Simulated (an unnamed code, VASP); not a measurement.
# ScPd in two plane-wave programs, part 2 of 2

Wanted: the spread between two codes on one cell, functional and k mesh. The cell is taken from a series of runs on this material, whose earlier steps may have relaxed, scaled, displaced or heated it; both programs get it as it stands.

VASP 6.6.1 and the unnamed code.

So far: The starting structure; VASP: relaxation of cell and atoms, PBEsol; the unnamed code: relaxation of cell and atoms, PBEsol; Comparison.

## Step 5: VASP: zone-centre phonons, PBEsol

Level of this step: PBEsol; plane waves and PAW (Sc_sv, Pd) (VASP).

Second derivatives magnify differences that forces hide, and they need a tight electronic threshold.

The input, INCAR:

```
SYSTEM = ScPd
PREC = Accurate
ENCUT = 500
EDIFF = 1E-08
NELM = 120
ISMEAR = 1
SIGMA = 0.2
LREAL = .FALSE.
ALGO = Normal
GGA = PS
NBANDS = 16
LASPH = .TRUE.
LORBIT = 11
LWAVE = .FALSE.
LCHARG = .FALSE.
ISIF = 2
IBRION = 8
GGA_COMPAT = .FALSE.
KPAR = 2
```

The input, POSCAR:

```
ScPd
1.0
    3.2679160855      0.0000000000      0.0000000000
    0.0000000000      3.2679160855      0.0000000000
    0.0000000000      0.0000000000      3.2679160855
Sc Pd
1 1
Direct
    0.5000000000      0.5000000000      0.5000000000
    0.0000000000      0.0000000000      0.0000000000
```

The input, KPOINTS:

```
Automatic mesh
0
Gamma
12 12 12
0 0 0
```

The projector-augmented-wave data sets are Sc_sv and Pd (PBE family, release 64).

Launch:

```sh
> mpirun -np 2 vasp_std
```

Numbers of over 12 decimals in the logs are rounded to 6 here.

Log:

```text
[banner, memory and clock lines left out]
running    2 mpi-ranks, on    1 nodes
[...]
[... a notice as in an earlier step ...]

 LDA part: xc-table for (Slater+PW92), standard interpolation
 POSCAR, INCAR and KPOINTS ok, starting setup
[...]
entering main loop
       N       E                     dE             d eps       ncg     rms          rms(c)
DAV:   1     0.195148296160E+03    0.19515E+03   -0.10151E+04  2712   0.131E+03
DAV:   2    -0.655360524777E+01   -0.20170E+03   -0.19726E+03  2832   0.394E+02
DAV:   3    -0.156909245593E+02   -0.91373E+01   -0.89446E+01  3688   0.883E+01
DAV:   4    -0.158250015676E+02   -0.13408E+00   -0.13400E+00  3032   0.114E+01
[...]
DAV:  13    -0.143447173615E+02   -0.74239E-07   -0.83503E-07  3992   0.904E-03    0.200E-03
DAV:  14    -0.143447172378E+02    0.12378E-06   -0.21317E-07  3128   0.382E-03    0.151E-04
DAV:  15    -0.143447172399E+02   -0.21437E-08   -0.39262E-09  1464   0.807E-04
   1 F= -.14344717E+02 E0= -.14344564E+02  d E =-.460788E-03
[...]
RMM:  12    -0.759889835925E+00    0.93797E-07   -0.63705E-09 12356   0.211E-04    0.196E-05
RMM:  13    -0.759889502839E+00    0.33309E-06   -0.48094E-11 11581   0.124E-04    0.383E-06
RMM:  14    -0.759889505710E+00   -0.28709E-08   -0.11895E-08 12190   0.613E-05    0.257E-06
 first order change of Fermi-energy  -0.37569E-03
 force on displaced ion       1 direction 1 :  -3.189  -0.000   0.000
 Linear response progress:
  Degree of freedom:   2/  2
       N       E                     dE             d eps       ncg     rms          rms(c)
RMM:   1    -0.251653365139E+00   -0.25165E+00   -0.22995E-01 12268   0.349E+00
RMM:   2    -0.253993674626E+00   -0.23403E-02   -0.19157E-02 10449   0.802E-01    0.997E-02
RMM:   3    -0.254281408706E+00   -0.28773E-03   -0.75703E-04  9634   0.170E-01    0.630E-02
RMM:   4    -0.254737881457E+00   -0.45647E-03   -0.38661E-04  9711   0.132E-01    0.124E-02
[...]
RMM:  12    -0.254575681318E+00   -0.15521E-06   -0.23897E-10 10861   0.629E-05    0.835E-06
RMM:  13    -0.254575781242E+00   -0.99924E-07    0.72938E-11 11414   0.221E-05    0.203E-06
RMM:  14    -0.254575786198E+00   -0.49568E-08   -0.35918E-11  9627   0.960E-06    0.876E-07
 first order change of Fermi-energy   0.42682E-03
 force on displaced ion       2 direction 1 :  -3.211  -0.000   0.000
 Linear response finished
```

OUTCAR, selected parts (step 5):

```text
  Total        0.0407148      0.0407148      0.0407148      0.0000000      0.0000000      0.0000000
  in kB        1.8691742      1.8691742      1.8691742      0.0000000      0.0000000      0.0000000
  external PRESSURE =       1.8691742 kB  Pullay stress =       0.0000000 kB

 POSITION                                       TOTAL-FORCE (eV/Angst)
 -----------------------------------------------------------------------------------
      1.63396      1.63396      1.63396         0.000000      0.000000      0.000000
      0.00000      0.00000      0.00000         0.000000      0.000000      0.000000
 -----------------------------------------------------------------------------------
    total drift:                                0.000000      0.000000     -0.000000

[... 1 part as in an earlier step ...]

[... 1 further part left out ...]
```

## Step 6: unnamed code: zone-centre phonons, PBEsol

The same cell, functional, mesh and smearing now go to the unnamed code, which takes its cutoff from its data sets.

The cell is taken from a series of runs on this material, whose earlier steps may have relaxed, scaled, displaced or heated it; both programs get it as it stands.

The input, input.yaml:

```yaml
crystal:
  lattice:
    - [3.2679160855, 0.0, 0.0]
    - [0.0, 3.2679160855, 0.0]
    - [0.0, 0.0, 3.2679160855]
  atoms:
    - { symbol: Sc, position: [0.5, 0.5, 0.5] }
    - { symbol: Pd, position: [0.0, 0.0, 0.0] }
kpoints:
  mp_grid: { grid: [12, 12, 12] }
hamiltonian:
  xc: pbesol
  pseudopotentials: { kind: paw, paw: { folder: soft_1 }, xc_functional: pbe }
scf:
  occupations: { method: methfessel_paxton, width: 0.2 }
output:
  eigenvalues: true
phonons:
  method: dfpt
```

Launch:

```sh
> dft run input.yaml --threads 4 --pin off --max-ram 10240MiB --backend cpu --events-out ev --progress --plain --runs-dir out
```

Log:

```text
[...]
Crystal: 2 atoms, lattice volume = 34.899 Å³
Basis set: ecut = 420 eV, 691 PW (Γ), exchange–correlation on 48×48×48 points (8 copies of the dense FFT grid, shifted against one another)
Bands: 19, of which v1, the nominal top of the filled ones, is band 15 counted from 1 (14 counted from 0)
Symmetry: 48 space group operations
k-points: 196 of 1728 (irreducible under 8 space group operations, time reversal used)
[...]
k mesh reduced under 8 symmetry operations, with k and −k counted as one. Each operation leaves every solved perturbation unchanged. A smaller set is not used because it would not reduce the number of displacements times k-points to solve
  ASR residual: 5.635e-6 → 0.000e0 eV/Å²; symmetrization residual: 5.623e-6 eV/Å²
  ASR residual per site (eV/Å²): 4.72e-6 5.64e-6
  Γ frequencies (cm⁻¹): 0.00 0.00 0.00 164.36 164.36 164.36
  non-analytic LO–TO correction: not included (Born effective charges unavailable; polar crystals: no LO–TO splitting at Γ)
[key lines of the parts left out:]
SCF converged after 13 iterations
Free energy (F): -9019.867576 eV
Fermi energy:    15.444463 eV
```

It took 3.9 s on 4 threads of AMD EPYC 9R45 (Zen 5), shared host; peak memory 0.77 GiB.

## Step 7: Side by side

What differs besides the data sets and the points named for the pairs above, as far as they apply: the data sets hold 29 valence electrons in the unnamed code (on its PAW soft_1 files) and 21 in VASP. Total energies have different zeros and are not compared.

Both answers:

| quantity | unnamed code | VASP | difference |
| --- | --- | --- | --- |
| optical mode 1 to 3 (cm⁻¹) | 164.4 | 165.8 | -0.88 % |

Modes are paired by rising frequency, not by their patterns, so a pair may set unlike modes beside each other; they are those without the splitting of longitudinal modes.

## Step 8: What came out

```
difference in volume (relaxation of cell and atoms, PBEsol)                                                          : -0.14 %
r.m.s. difference of the optical zone-centre modes, each program's sorted by frequency (zone-centre phonons, PBEsol) : 1.5 cm⁻¹
difference in optical mode 1 to 3 (zone-centre phonons, PBEsol)                                                      : -0.9 %
```

What this shows: The difference in volume is -0.14 % (relaxation of cell and atoms, PBEsol), within the 1.2 % picked in this series as the mark of a large difference, as far as the stopping tolerances let one tell. The data sets hold unlike numbers of valence electrons (29 in the unnamed code and 21 in VASP), so part of the differences may come from the potentials. Among the rows given in per cent, the largest difference of the zone-centre phonons, PBEsol pair is in optical mode 1 to 3, -0.9 %. 1 further pair of this series is not shown here. How closely two codes agree says nothing of how well the functional describes the real material.

[Lines on the potential files, build, host, timing and source positions are cut from VASP's logs without a mark.]

[Logs are printed without paths, hosts, clocks, repeated set-up lines and the standing remarks that a program may print on its own settings, such as how far it seeks lower states.]

[Hosts, paths, dates, database ids (printed as entryN), source tags and the programs' standing remarks are cut or masked in the printed files.]

[VASP runs that did not converge can be left out without a line of their own.]
